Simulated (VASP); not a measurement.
# Al12H in VASP: relaxation of the atoms with PBE

Aim: the relaxation of the atoms of Al12H with PBE.

Program: VASP 6.6.1. These are calculated values, not measurements. Logs are shortened: lines on timing, memory, paths and dates and some standing lists are left out, and cuts for length are marked.

### 1 The cell of the first run

The cell holds a slab with vacuum, 13 atoms: a = 5.714 Å, b = 5.714 Å, c = 19.675 Å, α = 90.00°, β = 90.00°, γ = 90.00°.

### 2 Relaxation of the atoms, PBE

Contents of INCAR:

```
PREC = Accurate
ENCUT = 520
EDIFF = 1E-6
ISMEAR = 0
SIGMA = 0.1
LREAL = False
LASPH = True
NELM = 60
ALGO = Normal
ISIF = 2
LWAVE = False
LCHARG = False
LDIPOL = True
IDIPOL = 3
DIPOL = 0.5 0.5 0.323
GGA = PE
IBRION = 2
NSW = 36
EDIFFG = -0.025
```

Contents of KPOINTS:

```
regular mesh
0
Gamma
  5 5 1
```

Contents of POSCAR:

```
Al12H
1.0
    5.7135165837      0.0000000000      0.0000000000
    0.0000000000      5.7135165837      0.0000000000
    0.0000000000      0.0000000000     19.6746954375
Al H
12 1
Selective dynamics
Direct
    0.2500000000      0.2500000000      0.2033068320  F F F
    0.2500000000      0.7500000000      0.2033068320  F F F
    0.7500000000      0.2500000000      0.2033068320  F F F
    0.7500000000      0.7500000000      0.2033068320  F F F
    0.0000000000      0.0000000000      0.3092728611  F F F
    0.0000000000      0.5000000000      0.3092728611  F F F
    0.5000000000      0.0000000000      0.3092728611  F F F
    0.5000000000      0.5000000000      0.3092728611  F F F
    0.2500000000      0.2500000000      0.4154928580  F F F
    0.2500000000      0.7500000000      0.4154928580  F F F
    0.7500000000      0.2500000000      0.4154928580  F F F
    0.7500000000      0.7500000000      0.4154928580  F F F
    0.2500000000      0.2500000000      0.4927494542  F F T
```

Potentials or basis: VASP PAW PBE potentials, release 64 (Al, H).

Launch:

```sh
$ cat potpaw_PBE.64/Al/POTCAR potpaw_PBE.64/H/POTCAR > POTCAR
$ mpirun -np 1 vasp_std > vasp.out
```

OUTCAR:

```text
PREC = Accurate
   ENCUT = 520
   EDIFF = 1E-6
   ISMEAR = 0
   LREAL = False
   LASPH = True
   NELM = 60
   ISIF = 2
   GGA = PE
   IBRION = 2
   NSW = 36
   EDIFFG = -0.025

 ion  position               nearest neighbor table
   1  0.250  0.250  0.203-   2 2.86   3 2.86   2 2.86   3 2.86   7 2.90   8 2.90   5 2.90   6 2.90

   2  0.250  0.750  0.203-   1 2.86   4 2.86   1 2.86   4 2.86   7 2.90   8 2.90   5 2.90   6 2.90

   3  0.750  0.250  0.203-   1 2.86   4 2.86   4 2.86   1 2.86   7 2.90   8 2.90   5 2.90   6 2.90
[... 15 lines left out ...]
  11  0.750  0.250  0.415-   9 2.86  12 2.86  12 2.86   9 2.86   5 2.91   6 2.91   7 2.91   8 2.91

  12  0.750  0.750  0.415-  10 2.86  11 2.86  11 2.86  10 2.86   5 2.91   6 2.91   7 2.91   8 2.91

  13  0.250  0.250  0.493-   9 1.52

  LATTYP: Found a simple tetragonal cell.
 ALAT       =     5.7135165837
 C/A-ratio  =     3.4435351940

  Lattice vectors:

 A1 = (   5.7135165837,   0.0000000000,   0.0000000000)
 A2 = (   0.0000000000,   5.7135165837,   0.0000000000)
 A3 = (   0.0000000000,   0.0000000000,  19.6746954375)

Analysis of symmetry for initial positions (statically):
=====================================================================
 Subroutine PRICEL returns:
 Original cell was already a primitive cell.

 Routine SETGRP: Setting up the symmetry group for a
 simple tetragonal supercell.

 Subroutine GETGRP returns: Found  8 space group operations
 (whereof  2 operations were pure point group operations)
 out of a pool of 16 trial point group operations.

The static configuration has the point symmetry C_1h.
 The point group associated with its full space group is C_4v.

Analysis of symmetry for dynamics (positions and initial velocities):
=====================================================================
 Subroutine PRICEL returns:
 Original cell was already a primitive cell.

 Routine SETGRP: Setting up the symmetry group for a
 simple tetragonal supercell.

 Subroutine GETGRP returns: Found  8 space group operations
 (whereof  2 operations were pure point group operations)
 out of a pool of 16 trial point group operations.

The dynamic configuration has the point symmetry C_1h.
 The point group associated with its full space group is C_4v.

Analysis of constrained symmetry for selective dynamics:
=====================================================================
[... 127 lines left out ...]
   EMIN   =  10.00;   EMAX   =-10.00  energy-range for DOS
   EFERMI =   0.00;   METHOD = LEGACY
   ISMEAR =     0;   SIGMA  =   0.10  broadening in eV -4-tet -1-fermi 0-gaus
   EFERMI_NEDOS =   21; number of points for ismear=-14 and -15
   IALGO  =     38    algorithm
   IMIX   =      4    mixing-type and parameters
     AMIX     =   0.40;   BMIX     =  1.00
     AMIX_MAG =   1.60;   BMIX_MAG =  1.00
  volume/ion in A,a.u.               =      49.41       333.40
  Fermi-wavevector in a.u.,A,eV,Ry     =   0.632272  1.194820  5.439167  0.399767
  Thomas-Fermi vector in A             =   1.695531
   LORBIT       =      0    0 simple, 1 ext, 2 COOP (PROOUT), +10 PAW based schemes
   GGA     = PE    functional components
   LHFCALC =     F    Hartree Fock is set to
   AEXX    =    0.0000 exact exchange contribution
   IVDW    =     0    specifies the selected vdW correction
   LEPSILON=     F    determine dielectric tensor
   LRPA    =     F    only Hartree local field effects (RPA)
 conjugate gradient relaxation of ions
 non-spin polarized calculation
 Gauss-broadening in eV      SIGMA  =   0.10
  energy-cutoff  :      520.00
  volume of cell :      642.27
 maximum number of plane-waves:     17320
   NGX = 21   NGY = 21   NGZ = 73

 dipolmoment           0.000000      0.000000     -0.115425 electrons x Angstroem

--------------------------------------- Ionic step        1  -------------------------------------------

 number of electron      36.9999998 magnetization

 Free energy of the ion-electron system (eV)
  ---------------------------------------------------
  ext. energy  EPLUGINS =         0.00000000
  ---------------------------------------------------
  free energy    TOTEN  =       -44.20839467 eV

  energy without entropy =      -44.19081723  energy(sigma->0) =      -44.19960595

------------------------ aborting loop because EDIFF is reached ----------------------------------------

  FORCE on cell =-STRESS in cart. coord.  units (eV):
  Direction    XX          YY          ZZ          XY          YZ          ZX
  --------------------------------------------------------------------------------------
  -------------------------------------------------------------------------------------
  Total       -6.5561101     -6.5561101      0.4322526      0.0000000      0.0000000      0.0000000
  in kB      -16.3546713    -16.3546713      1.0782840      0.0000000      0.0000000      0.0000000
  external PRESSURE =     -10.5436862 kB  Pullay stress =       0.0000000 kB
[... 81 lines left out ...]
--------------------------------------- Ionic step        3  -------------------------------------------

 number of electron      36.9999998 magnetization

 dipolmoment           0.000000      0.000000      0.058733 electrons x Angstroem

 Free energy of the ion-electron system (eV)
  ---------------------------------------------------
  ext. energy  EPLUGINS =         0.00000000
  ---------------------------------------------------
  free energy    TOTEN  =       -44.26597351 eV

  energy without entropy =      -44.24771770  energy(sigma->0) =      -44.25684561

 E-fermi :  -0.5627     XC(G=0):  -4.2226

 val. band max:       -0.5998288202   @ k =   0.0000   0.0000   0.0000
 cond. band min:      -0.5170242146   @ k =   0.2000   0.0000   0.0000
 fundamental gap:      0.0828046056
 Fermi energy:        -0.5627313781

 k-point     1 :       0.0000    0.0000    0.0000
  band No.  band energies     occupation
      1     -10.7213      2.00000
      2      -8.6621      2.00000
      3      -6.3920      2.00000
      4      -6.3346      2.00000
      5      -6.2086      2.00000
      6      -6.2086      2.00000
[... 157 lines left out ...]
     24       0.7286      0.00000
     25       1.4820      0.00000

------------------------ aborting loop because EDIFF is reached ----------------------------------------

 vacuum level on the upper side and lower side of the slab       (xc-potential included)         0.146        -0.176

  FORCE on cell =-STRESS in cart. coord.  units (eV):
  Direction    XX          YY          ZZ          XY          YZ          ZX
  --------------------------------------------------------------------------------------
  -------------------------------------------------------------------------------------
  Total       -6.5981977     -6.5981977     -1.4953792     -0.0000000      0.0000000      0.0000000
  in kB      -16.4596616    -16.4596616     -3.7303272     -0.0000000      0.0000000      0.0000000
  external PRESSURE =     -12.2165501 kB  Pullay stress =       0.0000000 kB
[... 28 lines left out ...]
  FREE ENERGIE OF THE ION-ELECTRON SYSTEM (eV)
  ---------------------------------------------------
  free  energy   TOTEN  =       -44.2659735142 eV

  energy  without entropy=      -44.2477177014  energy(sigma->0) =      -44.25684561

 reached required accuracy - stopping structural energy minimisation

 vacuum level on the upper side and lower side of the slab         4.110         3.780
```

OSZICAR:

```text
N       E                     dE             d eps       ncg     rms          rms(c)
DAV:   1     0.142543494475E+03    0.14254E+03   -0.10817E+04   300   0.101E+03
DAV:   2    -0.367117460096E+02   -0.17926E+03   -0.17562E+03   422   0.168E+02
DAV:   3    -0.456691939508E+02   -0.89574E+01   -0.87852E+01   398   0.401E+01
[... 47 lines left out ...]
DAV:   9    -0.442659676892E+02   -0.30236E-05   -0.32077E-07   174   0.294E-03    0.838E-04
DAV:  10    -0.442659706011E+02   -0.29118E-05   -0.32360E-07   194   0.265E-03    0.518E-04
DAV:  11    -0.442659718513E+02   -0.12503E-05   -0.13223E-07   155   0.174E-03    0.408E-04
DAV:  12    -0.442659731349E+02   -0.12836E-05   -0.15655E-07   195   0.153E-03    0.177E-04
DAV:  13    -0.442659735142E+02   -0.37934E-06   -0.45309E-08   152   0.100E-03
   3 F= -.44265974E+02 E0= -.44256846E+02  d E =-.575788E-01
```

CONTCAR:

```text
Al12H
   1.00000000000000
     5.7135165836999997    0.0000000000000000    0.0000000000000000
     0.0000000000000000    5.7135165836999997    0.0000000000000000
     0.0000000000000000    0.0000000000000000   19.6746954374999987
  Al              H
    12     1
Selective dynamics
Direct
[... 16 lines left out ...]
  0.00000000E+00  0.00000000E+00  0.00000000E+00
  0.00000000E+00  0.00000000E+00  0.00000000E+00
  0.00000000E+00  0.00000000E+00  0.00000000E+00
  0.00000000E+00  0.00000000E+00  0.00000000E+00
  0.00000000E+00  0.00000000E+00  0.00000000E+00
  0.00000000E+00  0.00000000E+00  0.00000000E+00
  0.00000000E+00  0.00000000E+00  0.00000000E+00
  0.00000000E+00  0.00000000E+00  0.00000000E+00
  0.00000000E+00  0.00000000E+00  0.00000000E+00
  0.00000000E+00  0.00000000E+00  0.00000000E+00
  0.00000000E+00  0.00000000E+00  0.00000000E+00
```

Run time: 6.2 min. Hardware: 1 thread of AMD EPYC 9R45 (Zen 5), shared host; peak memory 0.61 GiB.

Results:

```
Free energy               : -44.2660 eV
Energy gained by relaxing : 4.4 meV/atom
Ionic steps               : 3
```

Step by step:
| step | energy change (eV) | largest force on free atoms (eV/Å) | pressure (GPa) |
| --- | --- | --- | --- |
| 1 | 0.0000 | 1.2835 | -1.05 |
| 2 | -0.0509 | 0.3993 | -1.17 |
| 3 | -0.0576 | 0.0090 | -1.22 |

Final structure:
```xyz
13
Lattice="5.7135 0.0000 0.0000 0.0000 5.7135 0.0000 0.0000 0.0000 19.6747" Properties=species:S:1:pos:R:3 pbc="T T T"
Al    1.4284    1.4284    4.0000
Al    1.4284    4.2851    4.0000
Al    4.2851    1.4284    4.0000
Al    4.2851    4.2851    4.0000
Al    0.0000    0.0000    6.0848
Al    0.0000    2.8568    6.0848
Al    2.8568    0.0000    6.0848
Al    2.8568    2.8568    6.0848
Al    1.4284    1.4284    8.1747
Al    1.4284    4.2851    8.1747
Al    4.2851    1.4284    8.1747
Al    4.2851    4.2851    8.1747
H     1.4284    1.4284    9.7918
```

Levels at points of the mesh, in eV from the Fermi level:
| k point | band 14 | band 15 | band 16 | band 17 | band 18 | band 19 | band 20 | band 21 | band 22 | band 23 |
| --- | --- | --- | --- | --- | --- | --- | --- | --- | --- | --- |
| (0.00, 0.00, 0.00) | -1.99 | -1.43 | -0.87 | -0.77 | -0.42 | -0.07 | -0.07 | -0.04 | -0.04 | 0.25 |
